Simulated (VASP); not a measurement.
# SrTl (P4/mmm) in VASP: a series of runs

The runs below take SrTl through single point, with PBEsol.

Program: VASP 6.6.1. These are calculated values, not measurements. Logs are shortened: lines on timing, memory, paths and dates and some standing lists are left out, and cuts for length are marked.

### 1 The cell of the first run

It takes space group P4/mmm (No. 123, tetragonal). The conventional cell has a = 3.972 Å, b = 3.972 Å, c = 4.153 Å, α = 90.00°, β = 90.00°, γ = 90.00°. Sr (site symmetry 4/mmm) has 8 Tl at 3.49 Å and 6 Sr at 3.97 to 4.15 Å within 4.6 Å. Within 4.6 Å of Tl (site symmetry 4/mmm) lie 8 Sr at 3.49 Å and 6 Tl at 3.97 to 4.15 Å.

### 2 Single point, PBEsol (strain -0.015 along x and y, +0.030 along z)

The input, INCAR:

```
PREC = Accurate ; ENCUT = 520
EDIFF = 1E-6 ; ISMEAR = 0
SIGMA = 0.15 ; LREAL = F
LASPH = T ; NELM = 100
ALGO = Fast ; ISIF = 2
LWAVE = F ; LCHARG = F
GGA = PS ; NBANDS = 18
```

The input, KPOINTS:

```
regular mesh
0
Gamma
  12 12 12
```

The input, POSCAR:

```
SrTl
1.0
    3.9715200000      0.0000000000      0.0000000000
    0.0000000000      3.9715200000      0.0000000000
    0.0000000000      0.0000000000      4.1529600000
Sr Tl
1 1
Direct
    0.0000000000      0.0000000000      0.0000000000
    0.5000000000      0.5000000000      0.5000000000
```

Potentials or basis: VASP PAW PBE potentials, release 64 (Sr_sv, Tl_d).

Run with:

```
> cat potpaw_PBE.64/Sr_sv/POTCAR potpaw_PBE.64/Tl_d/POTCAR > POTCAR
> mpirun -np 1 vasp_std > vasp.out
```

OUTCAR:

```text
PREC = Accurate
   ENCUT = 520
   EDIFF = 1E-6
   ISMEAR = 0
   LREAL = F
   LASPH = T
   NELM = 100
   ISIF = 2
   GGA = PS

 ion  position               nearest neighbor table
   1  0.000  0.000  0.000-   2 3.49   2 3.49   2 3.49   2 3.49   2 3.49   2 3.49   2 3.49   2 3.49

   2  0.500  0.500  0.500-   1 3.49   1 3.49   1 3.49   1 3.49   1 3.49   1 3.49   1 3.49   1 3.49

  LATTYP: Found a simple tetragonal cell.
 ALAT       =     3.9715200000
 C/A-ratio  =     1.0456852792

  Lattice vectors:

 A1 = (   3.9715200000,   0.0000000000,   0.0000000000)
 A2 = (   0.0000000000,   3.9715200000,   0.0000000000)
 A3 = (   0.0000000000,   0.0000000000,   4.1529600000)

Analysis of symmetry for initial positions (statically):
=====================================================================
 Subroutine PRICEL returns:
 Original cell was already a primitive cell.

 Routine SETGRP: Setting up the symmetry group for a
 simple tetragonal supercell.

 Subroutine GETGRP returns: Found 16 space group operations
 (whereof 16 operations were pure point group operations)
 out of a pool of 16 trial point group operations.

The static configuration has the point symmetry D_4h.

Analysis of symmetry for dynamics (positions and initial velocities):
=====================================================================
 Subroutine PRICEL returns:
 Original cell was already a primitive cell.

 Routine SETGRP: Setting up the symmetry group for a
 simple tetragonal supercell.

 Subroutine GETGRP returns: Found 16 space group operations
 (whereof 16 operations were pure point group operations)
 out of a pool of 16 trial point group operations.

The dynamic configuration has the point symmetry D_4h.

 Subroutine INISYM returns: Found 16 space group operations
 (whereof 16 operations are pure point group operations),
 and found     1 'primitive' translations

----------------------------------------------------------------------------------------

                                     Primitive cell

  volume of cell :      65.5045

  direct lattice vectors                    reciprocal lattice vectors
     3.971520000  0.000000000  0.000000000     0.251792764  0.000000000  0.000000000
     0.000000000  3.971520000  0.000000000     0.000000000  0.251792764  0.000000000
     0.000000000  0.000000000  4.152960000     0.000000000  0.000000000  0.240792110

  length of vectors
     3.971520000  3.971520000  4.152960000     0.251792764  0.251792764  0.240792110

  position of ions in fractional coordinates (direct lattice)
[... 75 lines left out ...]
   LSORBIT =      F    spin-orbit coupling
   LASPH  =      T    aspherical Exc in radial PAW
   ENCUT  =  520.0 eV  38.22 Ry    6.18 a.u.   7.38  7.38  7.72*2*pi/ulx,y,z
   NELM   =    100;   NELMIN=  2; NELMDL= -5     # of ELM steps
   EDIFF  = 0.1E-05   stopping-criterion for ELM
   LREAL  =      F    real-space projection
   EDIFFG = 0.1E-04   stopping-criterion for IOM
   NSW    =      0    number of steps for IOM
   IBRION =     -1    ionic relax: 0-MD 1-quasi-New 2-CG
   NFREE  =      0    steps in history (QN), initial steepest desc. (CG)
   ISIF   =      2    stress and relaxation
   ISYM   =      2    0-nonsym 1-usesym 2-fastsym
   POTIM  = 0.5000    time-step for ionic-motion
   TEBEG  =    0.0;   TEEND  =   0.0 temperature during run
   PSTRESS=    0.0 pullay stress
   NELECT =      23.0000    total number of electrons
   NUPDOWN=      -1.0000    fix difference up-down
   EMIN   =  10.00;   EMAX   =-10.00  energy-range for DOS
   EFERMI =   0.00;   METHOD = LEGACY
   ISMEAR =     0;   SIGMA  =   0.15  broadening in eV -4-tet -1-fermi 0-gaus
   EFERMI_NEDOS =   21; number of points for ismear=-14 and -15
   IALGO  =     68    algorithm
   IMIX   =      4    mixing-type and parameters
     AMIX     =   0.40;   BMIX     =  1.00
     AMIX_MAG =   1.60;   BMIX_MAG =  1.00
  volume/ion in A,a.u.               =      32.75       221.02
  Fermi-wavevector in a.u.,A,eV,Ry     =   1.154942  2.182525 18.148704  1.333892
  Thomas-Fermi vector in A             =   2.291575
   LORBIT       =      0    0 simple, 1 ext, 2 COOP (PROOUT), +10 PAW based schemes
   GGA     = PS    functional components
   LHFCALC =     F    Hartree Fock is set to
   AEXX    =    0.0000 exact exchange contribution
   IVDW    =     0    specifies the selected vdW correction
   LEPSILON=     F    determine dielectric tensor
   LRPA    =     F    only Hartree local field effects (RPA)
 non-spin polarized calculation
 RMM-DIIS sequential band-by-band and
 Gauss-broadening in eV      SIGMA  =   0.15
  energy-cutoff  :      520.00
  volume of cell :       65.50
 maximum number of plane-waves:      1791
 NGX is ok and might be reduce to    30
   NGX = 15   NGY = 15   NGZ = 15

 number of electron      23.0000000 magnetization

 Free energy of the ion-electron system (eV)
  ---------------------------------------------------
  ext. energy  EPLUGINS =         0.00000000
  ---------------------------------------------------
  free energy    TOTEN  =        -5.41244117 eV

  energy without entropy =       -5.39714076  energy(sigma->0) =       -5.40479096

 E-fermi :   4.3183     XC(G=0):  -9.4545

 val. band max:        4.3147528058   @ k =   0.2500   0.1667   0.3333
 cond. band min:       4.3309385701   @ k =   0.2500   0.2500   0.0833
 fundamental gap:      0.0161857643
 Fermi energy:         4.3183145271

 k-point     1 :       0.0000    0.0000    0.0000
  band No.  band energies     occupation
      1     -31.3958      2.00000
      2     -13.3842      2.00000
      3     -13.3549      2.00000
      4     -13.3549      2.00000
      5      -7.1157      2.00000
      6      -7.0899      2.00000
[... 481 lines left out ...]
      5      -7.0795      2.00000
      6      -7.0374      2.00000
[... 10 lines left out ...]
     17       9.9449      0.00000
     18      10.3849      0.00000

 [... further k-points ...]
[... 5 lines left out ...]
  --------------------------------------------------------------------------------------
  -------------------------------------------------------------------------------------
  Total       -0.0283116     -0.0283116     -0.2581944      0.0000000     -0.0000000      0.0000000
  in kB       -0.6924732     -0.6924732     -6.3151856      0.0000000     -0.0000000      0.0000000
  external PRESSURE =      -2.5667107 kB  Pullay stress =       0.0000000 kB

 VOLUME and BASIS-vectors are now :
 -----------------------------------------------------------------------------
  energy-cutoff  :      520.00
  volume of cell :       65.50
      direct lattice vectors                 reciprocal lattice vectors
     3.971520000  0.000000000  0.000000000     0.251792764  0.000000000  0.000000000
     0.000000000  3.971520000  0.000000000     0.000000000  0.251792764  0.000000000
     0.000000000  0.000000000  4.152960000     0.000000000  0.000000000  0.240792110

 POSITION                                       TOTAL-FORCE (eV/Angst)
 -----------------------------------------------------------------------------------
      0.00000      0.00000      0.00000         0.000000      0.000000      0.000000
      1.98576      1.98576      2.07648         0.000000      0.000000      0.000000
 -----------------------------------------------------------------------------------
    total drift:                                0.000000      0.000000      0.000000

  FREE ENERGIE OF THE ION-ELECTRON SYSTEM (eV)
  ---------------------------------------------------
  free  energy   TOTEN  =        -5.4124411692 eV

  energy  without entropy=       -5.3971407583  energy(sigma->0) =       -5.40479096
```

OSZICAR:

```text
N       E                     dE             d eps       ncg     rms          rms(c)
DAV:   1     0.109715283822E+03    0.10972E+03   -0.11792E+04  7064   0.117E+03
DAV:   2    -0.203141383690E+01   -0.11175E+03   -0.10986E+03  8162   0.253E+02
DAV:   3    -0.544981462254E+01   -0.34184E+01   -0.34030E+01 11056   0.348E+01
DAV:   4    -0.551030503344E+01   -0.60490E-01   -0.60348E-01  9026   0.376E+00
DAV:   5    -0.551115309962E+01   -0.84807E-03   -0.84788E-03  9406   0.443E-01    0.173E+01
RMM:   6    -0.542800172376E+01    0.83151E-01   -0.16708E-01  7424   0.273E+00    0.975E+00
RMM:   7    -0.541415875521E+01    0.13843E-01   -0.10486E-01  7899   0.263E+00    0.782E-01
RMM:   8    -0.541206487944E+01    0.20939E-02   -0.19660E-02  8893   0.901E-01    0.138E-01
RMM:   9    -0.541233253736E+01   -0.26766E-03   -0.25243E-03 10326   0.227E-01    0.942E-02
RMM:  10    -0.541241806393E+01   -0.85527E-04   -0.57105E-04 11596   0.919E-02    0.499E-02
RMM:  11    -0.541243148682E+01   -0.13423E-04   -0.14017E-04 10425   0.540E-02    0.333E-02
RMM:  12    -0.541243826325E+01   -0.67764E-05   -0.51758E-05 10257   0.264E-02    0.659E-03
RMM:  13    -0.541244020493E+01   -0.19417E-05   -0.15611E-05  9136   0.164E-02    0.465E-03
RMM:  14    -0.541244116923E+01   -0.96431E-06   -0.69523E-06  7772   0.975E-03
   1 F= -.54124412E+01 E0= -.54047910E+01  d E =-.153004E-01
```

stdout:

```text
POSCAR found type information on POSCAR SrTl
 POSCAR found :  2 types and       2 ions
 scaLAPACK will be used
 -----------------------------------------------------------------------------
|                                                                             |
|                                                                             |
|     You enforced a specific xc type in the INCAR file but a different       |
|     I HOPE YOU KNOW WHAT YOU ARE DOING!                                     |
|                                                                             |
 -----------------------------------------------------------------------------

 LDA part: xc-table for (Slater+PW92), standard interpolation
 POSCAR, INCAR and KPOINTS ok, starting setup
 FFT: planning ... GRIDC
 FFT: planning ... GRID_SOFT
 FFT: planning ... GRID
 WAVECAR not read
 entering main loop
WARNING in EDDRMM: call to ZHEGV failed, returncode =   6  3     14
WARNING in EDDRMM: call to ZHEGV failed, returncode =   8  4     10
WARNING in EDDRMM: call to ZHEGV failed, returncode =   8  4     11
WARNING in EDDRMM: call to ZHEGV failed, returncode =   6  3     10
WARNING in EDDRMM: call to ZHEGV failed, returncode =   6  3     10
```

Run time: 1.9 min. Hardware: 1 thread of Intel Xeon 6975P-C (Granite Rapids), shared host; peak memory 0.36 GiB.

What came out:

* Free energy: -5.4124 eV
* Pressure: -0.3 GPa
* Band gap on the k mesh: zero (an odd number of electrons rules out a gap without spin polarisation)

Levels at points of the mesh, in eV from the Fermi level:
```tsv
k point	band 7	band 8	band 9	band 10	band 11	band 12	band 13	band 14	band 15	band 16
(0.00, 0.00, 0.00)	-11.30	-11.30	-11.29	-7.91	1.17	1.25	2.43	3.13	3.13	4.41
(0.50, 0.00, 0.00)	-11.32	-11.29	-11.25	-6.31	-2.97	1.24	1.63	1.85	5.03	6.06
(0.50, 0.50, 0.00)	-11.37	-11.32	-11.16	-5.82	-0.76	-0.76	1.09	3.51	3.51	4.27
(0.00, 0.00, 0.50)	-11.31	-11.28	-11.28	-6.53	-3.05	1.53	1.78	1.78	5.22	5.49
(0.50, 0.00, 0.50)	-11.35	-11.34	-11.17	-6.04	-0.95	-0.76	0.88	3.75	3.93	4.76
(0.50, 0.50, 0.50)	-11.35	-11.17	-11.15	-4.68	-1.46	-1.46	-1.43	4.32	4.40	4.40
```

Caveat: the cell differs from its parent crystal (strain -0.015 along x and y, +0.030 along z); the PAW data sets were made with another functional, which shifts forces and pressure a little; spin-orbit coupling is left out, which moves the levels of the heavy elements.

(Part 1 of 2 ends here.)
